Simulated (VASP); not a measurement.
# Li (Im-3m) in VASP: a series of runs, part 2 of 2

VASP 6.6.1. The steps go on from the part before.

**3. Single point, PBE**

Input file INCAR:

```
SYSTEM = Li
  ALGO = Fast
  EDIFF = 1E-6
  ENCUT = 520
  GGA = PE
  ISIF = 2
  ISMEAR = 0
  LASPH = .True.
  LCHARG = .False.
  LREAL = .False.
  LWAVE = .False.
  NBANDS = 8
  NELM = 80
  PREC = Accurate
  SIGMA = 0.025
```

Input file KPOINTS:

```
k-points
0
Gamma
  11 11 11
  0 0 0
```

Input file POSCAR:

```
Li
1.0
   -1.7546500000      1.7546500000      1.7546500000
    1.7546500000     -1.7546500000      1.7546500000
    1.7546500000      1.7546500000     -1.7546500000
Li
1
Direct
    0.0000000000      0.0000000000      0.0000000000
```

Potentials or basis: VASP PAW PBE potentials, release 64 (Li_sv).

Run with:

```bash
$ cat potpaw_PBE.64/Li_sv/POTCAR > POTCAR
$ mpirun -np 1 vasp_std > vasp.out
```

OUTCAR:

```text
SYSTEM = Li
   EDIFF = 1E-6
   ENCUT = 520
   GGA = PE
   ISIF = 2
   ISMEAR = 0
   LASPH = .True.
   LREAL = .False.
   NELM = 80
   PREC = Accurate

 ion  position               nearest neighbor table
   1  0.000  0.000  0.000-

  LATTYP: Found a body centered cubic cell.
 ALAT       =     3.5093000000

  Lattice vectors:

 A1 = (  -1.7546500000,   1.7546500000,   1.7546500000)
 A2 = (   1.7546500000,  -1.7546500000,   1.7546500000)
 A3 = (   1.7546500000,   1.7546500000,  -1.7546500000)

Analysis of symmetry for initial positions (statically):
=====================================================================
 Subroutine PRICEL returns:
 Original cell was already a primitive cell.

 Routine SETGRP: Setting up the symmetry group for a
 body centered cubic supercell.

 Subroutine GETGRP returns: Found 48 space group operations
 (whereof 48 operations were pure point group operations)
 out of a pool of 48 trial point group operations.

The static configuration has the point symmetry O_h .

Analysis of symmetry for dynamics (positions and initial velocities):
=====================================================================
 Subroutine PRICEL returns:
 Original cell was already a primitive cell.

 Routine SETGRP: Setting up the symmetry group for a
 body centered cubic supercell.

 Subroutine GETGRP returns: Found 48 space group operations
 (whereof 48 operations were pure point group operations)
 out of a pool of 48 trial point group operations.

The dynamic configuration has the point symmetry O_h .

 Subroutine INISYM returns: Found 48 space group operations
 (whereof 48 operations are pure point group operations),
 and found     1 'primitive' translations

----------------------------------------------------------------------------------------

                                     Primitive cell

  volume of cell :      21.6088

[... 102 lines left out ...]
   EFERMI_NEDOS =   21; number of points for ismear=-14 and -15
   IALGO  =     68    algorithm
   IMIX   =      4    mixing-type and parameters
     AMIX     =   0.40;   BMIX     =  1.00
     AMIX_MAG =   1.60;   BMIX_MAG =  1.00
  volume/ion in A,a.u.               =      21.61       145.82
  Fermi-wavevector in a.u.,A,eV,Ry     =   0.847692  1.601906  9.776898  0.718582
  Thomas-Fermi vector in A             =   1.963238
   LORBIT       =      0    0 simple, 1 ext, 2 COOP (PROOUT), +10 PAW based schemes
   GGA     = PE    functional components
   LHFCALC =     F    Hartree Fock is set to
   AEXX    =    0.0000 exact exchange contribution
   IVDW    =     0    specifies the selected vdW correction
   LEPSILON=     F    determine dielectric tensor
   LRPA    =     F    only Hartree local field effects (RPA)
 non-spin polarized calculation
 RMM-DIIS sequential band-by-band and
 Gauss-broadening in eV      SIGMA  =   0.03
  energy-cutoff  :      520.00
  volume of cell :       21.61
 maximum number of plane-waves:       603
   NGX = 11   NGY = 11   NGZ = 11

 number of electron       2.9999991 magnetization

 Free energy of the ion-electron system (eV)
  ---------------------------------------------------
  ext. energy  EPLUGINS =         0.00000000
  ---------------------------------------------------
  free energy    TOTEN  =        -1.90415265 eV

  energy without entropy =       -1.90374807  energy(sigma->0) =       -1.90395036

 E-fermi :   0.4432     XC(G=0):  -6.8907

 val. band max:        0.4290547200   @ k =  -0.3636   0.4545   0.0909
 cond. band min:       0.4714725926   @ k =   0.4545   0.0000   0.0000
 fundamental gap:      0.0424178726
 Fermi energy:         0.4432094168

 k-point     1 :       0.0000    0.0000    0.0000
  band No.  band energies     occupation
      1     -46.1910      2.00000
      2      -3.0248      2.00000
      3      14.4005      0.00000
      4      14.4005      0.00000
      5      14.4006      0.00000
      6      19.0433      0.00000
      7      19.0433      0.00000
      8      19.0434      0.00000
[... 243 lines left out ...]
 k-point    24 :       0.3636    0.1818    0.0909
  band No.  band energies     occupation
      1     -46.1751      2.00000
      2       1.6550      0.00000
      3       3.5768      0.00000
      4       6.9152      0.00000
      5       9.2883      0.00000
      6      19.1036      0.00000
      7      20.0105      0.00000
      8      23.2707      0.00000

 [... further k-points ...]
[... 5 lines left out ...]
  --------------------------------------------------------------------------------------
  -------------------------------------------------------------------------------------
  Total       -0.1146427     -0.1146427     -0.1146427      0.0000000     -0.0000000      0.0000000
  in kB       -8.5001258     -8.5001258     -8.5001258      0.0000000     -0.0000000      0.0000000
  external PRESSURE =      -8.5001258 kB  Pullay stress =       0.0000000 kB

 VOLUME and BASIS-vectors are now :
 -----------------------------------------------------------------------------
  energy-cutoff  :      520.00
  volume of cell :       21.61
      direct lattice vectors                 reciprocal lattice vectors
    -1.754650000  1.754650000  1.754650000     0.000000000  0.284957114  0.284957114
     1.754650000 -1.754650000  1.754650000     0.284957114  0.000000000  0.284957114
     1.754650000  1.754650000 -1.754650000     0.284957114  0.284957114  0.000000000

 POSITION                                       TOTAL-FORCE (eV/Angst)
 -----------------------------------------------------------------------------------
      0.00000      0.00000      0.00000        -0.000000      0.000000     -0.000000
 -----------------------------------------------------------------------------------
    total drift:                               -0.000000      0.000000     -0.000000

  FREE ENERGIE OF THE ION-ELECTRON SYSTEM (eV)
  ---------------------------------------------------
  free  energy   TOTEN  =        -1.9041526481 eV

  energy  without entropy=       -1.9037480703  energy(sigma->0) =       -1.90395036
```

OSZICAR:

```text
N       E                     dE             d eps       ncg     rms          rms(c)
DAV:   1    -0.163248540043E+00   -0.16325E+00   -0.70171E+02   904   0.253E+02
DAV:   2    -0.186163006104E+01   -0.16984E+01   -0.16924E+01  1232   0.348E+01
DAV:   3    -0.190484685789E+01   -0.43217E-01   -0.43167E-01  1096   0.376E+00
DAV:   4    -0.190583937321E+01   -0.99252E-03   -0.99249E-03  1240   0.402E-01
DAV:   5    -0.190586339839E+01   -0.24025E-04   -0.24025E-04  1120   0.329E-02    0.245E-01
RMM:   6    -0.190471931944E+01    0.11441E-02   -0.12086E-04  1201   0.658E-02    0.147E-01
RMM:   7    -0.190413035982E+01    0.58896E-03   -0.57989E-04  1331   0.132E-01    0.239E-02
RMM:   8    -0.190414932394E+01   -0.18964E-04   -0.99393E-05  1370   0.621E-02    0.342E-03
RMM:   9    -0.190415297744E+01   -0.36535E-05   -0.43096E-05  1361   0.409E-02    0.397E-03
RMM:  10    -0.190415084245E+01    0.21350E-05   -0.14762E-05  1279   0.258E-02    0.905E-03
RMM:  11    -0.190415234715E+01   -0.15047E-05   -0.51939E-06  1130   0.162E-02    0.656E-03
RMM:  12    -0.190415264810E+01   -0.30095E-06   -0.18937E-06   933   0.975E-03
   1 F= -.19041526E+01 E0= -.19039504E+01  d E =-.404578E-03
```

Wall time 11 s (1 thread of Intel Xeon 8259CL, shared host); peak memory 0.13 GiB.

Results:

* Free energy: -1.9042 eV
* Band gap on the k mesh: none (metal or under the smearing width)

Levels at points of the mesh, in eV from the Fermi level:
| k point | band 1 | band 2 | band 3 | band 4 | band 5 |
| --- | --- | --- | --- | --- | --- |
| (0.00, 0.00, 0.00) | -46.63 | -3.47 | 13.96 | 13.96 | 13.96 |

Caveat: the cutoff is under 1.25 times the usual one of these potentials, so pressure, stress and relaxed cells hold a basis-set (Pulay) error.

**4. Single point, PBE**

Input file INCAR:

```
SYSTEM = Li
ALGO = Fast
EDIFF = 1E-6
ENCUT = 520
GGA = PE
ISIF = 2
ISMEAR = 0
LASPH = .TRUE.
LCHARG = .FALSE.
LREAL = .FALSE.
LWAVE = .FALSE.
NBANDS = 8
NELM = 100
PREC = Accurate
SIGMA = 0.026000000000000002
```

Input file KPOINTS:

```
k-points
0
G
  11 11 11
  0 0 0
```

POSCAR is that of step 3.

Potentials or basis: VASP PAW PBE potentials, release 64 (Li_sv).

Run with:

```bash
$ cat potpaw_PBE.64/Li_sv/POTCAR > POTCAR
$ mpirun -np 1 vasp_std > vasp.out
```

OUTCAR:

```text
SYSTEM = Li
   EDIFF = 1E-6
   ENCUT = 520
   GGA = PE
   ISIF = 2
   ISMEAR = 0
   LASPH = .TRUE.
   LREAL = .FALSE.
   NELM = 100
   PREC = Accurate

 ion  position               nearest neighbor table
   1  0.000  0.000  0.000-

  LATTYP: Found a body centered cubic cell.
 ALAT       =     3.5093000000

  Lattice vectors:

 A1 = (  -1.7546500000,   1.7546500000,   1.7546500000)
 A2 = (   1.7546500000,  -1.7546500000,   1.7546500000)
 A3 = (   1.7546500000,   1.7546500000,  -1.7546500000)

Analysis of symmetry for initial positions (statically):
=====================================================================
 Subroutine PRICEL returns:
 Original cell was already a primitive cell.

 Routine SETGRP: Setting up the symmetry group for a
 body centered cubic supercell.

 Subroutine GETGRP returns: Found 48 space group operations
 (whereof 48 operations were pure point group operations)
 out of a pool of 48 trial point group operations.

The static configuration has the point symmetry O_h .

Analysis of symmetry for dynamics (positions and initial velocities):
=====================================================================
 Subroutine PRICEL returns:
 Original cell was already a primitive cell.

 Routine SETGRP: Setting up the symmetry group for a
 body centered cubic supercell.

 Subroutine GETGRP returns: Found 48 space group operations
 (whereof 48 operations were pure point group operations)
 out of a pool of 48 trial point group operations.

The dynamic configuration has the point symmetry O_h .

 Subroutine INISYM returns: Found 48 space group operations
 (whereof 48 operations are pure point group operations),
 and found     1 'primitive' translations

----------------------------------------------------------------------------------------

                                     Primitive cell

  volume of cell :      21.6088

[... 102 lines left out ...]
   EFERMI_NEDOS =   21; number of points for ismear=-14 and -15
   IALGO  =     68    algorithm
   IMIX   =      4    mixing-type and parameters
     AMIX     =   0.40;   BMIX     =  1.00
     AMIX_MAG =   1.60;   BMIX_MAG =  1.00
  volume/ion in A,a.u.               =      21.61       145.82
  Fermi-wavevector in a.u.,A,eV,Ry     =   0.847692  1.601906  9.776898  0.718582
  Thomas-Fermi vector in A             =   1.963238
   LORBIT       =      0    0 simple, 1 ext, 2 COOP (PROOUT), +10 PAW based schemes
   GGA     = PE    functional components
   LHFCALC =     F    Hartree Fock is set to
   AEXX    =    0.0000 exact exchange contribution
   IVDW    =     0    specifies the selected vdW correction
   LEPSILON=     F    determine dielectric tensor
   LRPA    =     F    only Hartree local field effects (RPA)
 non-spin polarized calculation
 RMM-DIIS sequential band-by-band and
 Gauss-broadening in eV      SIGMA  =   0.03
  energy-cutoff  :      520.00
  volume of cell :       21.61
 maximum number of plane-waves:       603
   NGX = 11   NGY = 11   NGZ = 11

 number of electron       2.9999991 magnetization

 Free energy of the ion-electron system (eV)
  ---------------------------------------------------
  ext. energy  EPLUGINS =         0.00000000
  ---------------------------------------------------
  free energy    TOTEN  =        -1.90416900 eV

  energy without entropy =       -1.90374048  energy(sigma->0) =       -1.90395474

 E-fermi :   0.4436     XC(G=0):  -6.8907

 val. band max:        0.4290560508   @ k =  -0.3636   0.4545   0.0909
 cond. band min:       0.4714739499   @ k =   0.4545   0.0000   0.0000
 fundamental gap:      0.0424178990
 Fermi energy:         0.4436196033

 k-point     1 :       0.0000    0.0000    0.0000
  band No.  band energies     occupation
      1     -46.1910      2.00000
      2      -3.0248      2.00000
      3      14.4005      0.00000
      4      14.4005      0.00000
      5      14.4006      0.00000
      6      19.0433      0.00000
      7      19.0433      0.00000
      8      19.0434      0.00000
[... 243 lines left out ...]
 k-point    24 :       0.3636    0.1818    0.0909
  band No.  band energies     occupation
      1     -46.1751      2.00000
      2       1.6550      0.00000
      3       3.5768      0.00000
      4       6.9152      0.00000
      5       9.2883      0.00000
      6      19.1036      0.00000
      7      20.0105      0.00000
      8      23.2707      0.00000

 [... further k-points ...]
[... 5 lines left out ...]
  --------------------------------------------------------------------------------------
  -------------------------------------------------------------------------------------
  Total       -0.1146782     -0.1146782     -0.1146782      0.0000000      0.0000000     -0.0000000
  in kB       -8.5027627     -8.5027627     -8.5027627      0.0000000      0.0000000     -0.0000000
  external PRESSURE =      -8.5027627 kB  Pullay stress =       0.0000000 kB

 VOLUME and BASIS-vectors are now :
 -----------------------------------------------------------------------------
  energy-cutoff  :      520.00
  volume of cell :       21.61
      direct lattice vectors                 reciprocal lattice vectors
    -1.754650000  1.754650000  1.754650000     0.000000000  0.284957114  0.284957114
     1.754650000 -1.754650000  1.754650000     0.284957114  0.000000000  0.284957114
     1.754650000  1.754650000 -1.754650000     0.284957114  0.284957114  0.000000000

 POSITION                                       TOTAL-FORCE (eV/Angst)
 -----------------------------------------------------------------------------------
      0.00000      0.00000      0.00000         0.000000      0.000000     -0.000000
 -----------------------------------------------------------------------------------
    total drift:                               -0.000000      0.000000     -0.000000

  FREE ENERGIE OF THE ION-ELECTRON SYSTEM (eV)
  ---------------------------------------------------
  free  energy   TOTEN  =        -1.9041689954 eV

  energy  without entropy=       -1.9037404791  energy(sigma->0) =       -1.90395474
```

stdout:

```text
POSCAR found type information on POSCAR Li
 POSCAR found :  1 types and       1 ions
 scaLAPACK will be used
 LDA part: xc-table for (Slater+PW92), standard interpolation
 POSCAR, INCAR and KPOINTS ok, starting setup
 FFT: planning ... GRIDC
 FFT: planning ... GRID_SOFT
 FFT: planning ... GRID
 WAVECAR not read
 entering main loop
WARNING in EDDRMM: call to ZHEGV failed, returncode =   8  4      8
```

It took 11 s on 1 thread of Intel Xeon 8259CL, shared host; peak memory 0.13 GiB.

What came out:

* Free energy: -1.9042 eV
* Band gap on the k mesh: none (metal or under the smearing width)

Caveat: the cutoff is under 1.25 times the usual one of these potentials, so pressure, stress and relaxed cells hold a basis-set (Pulay) error.

**5. Summary**

```tsv
smearing	gap on the mesh (eV)
gaussian 0.023 eV	none
gaussian 0.025 eV	none
gaussian 0.026 eV	none
```

Alike in all rows: task single point; level PBE; potentials or basis VASP PAW PBE potentials, release 64 (Li_sv); no spin polarisation; cell as given; k mesh 11 × 11 × 11; cutoff (eV) 520.

Every run on the cell as given and a fine mesh finds a metal.

Caveats: the cutoff is under 1.25 times the usual one of these potentials, so pressure, stress and relaxed cells hold a basis-set (Pulay) error.

Absolute energies hang on the potentials; compare differences alone.
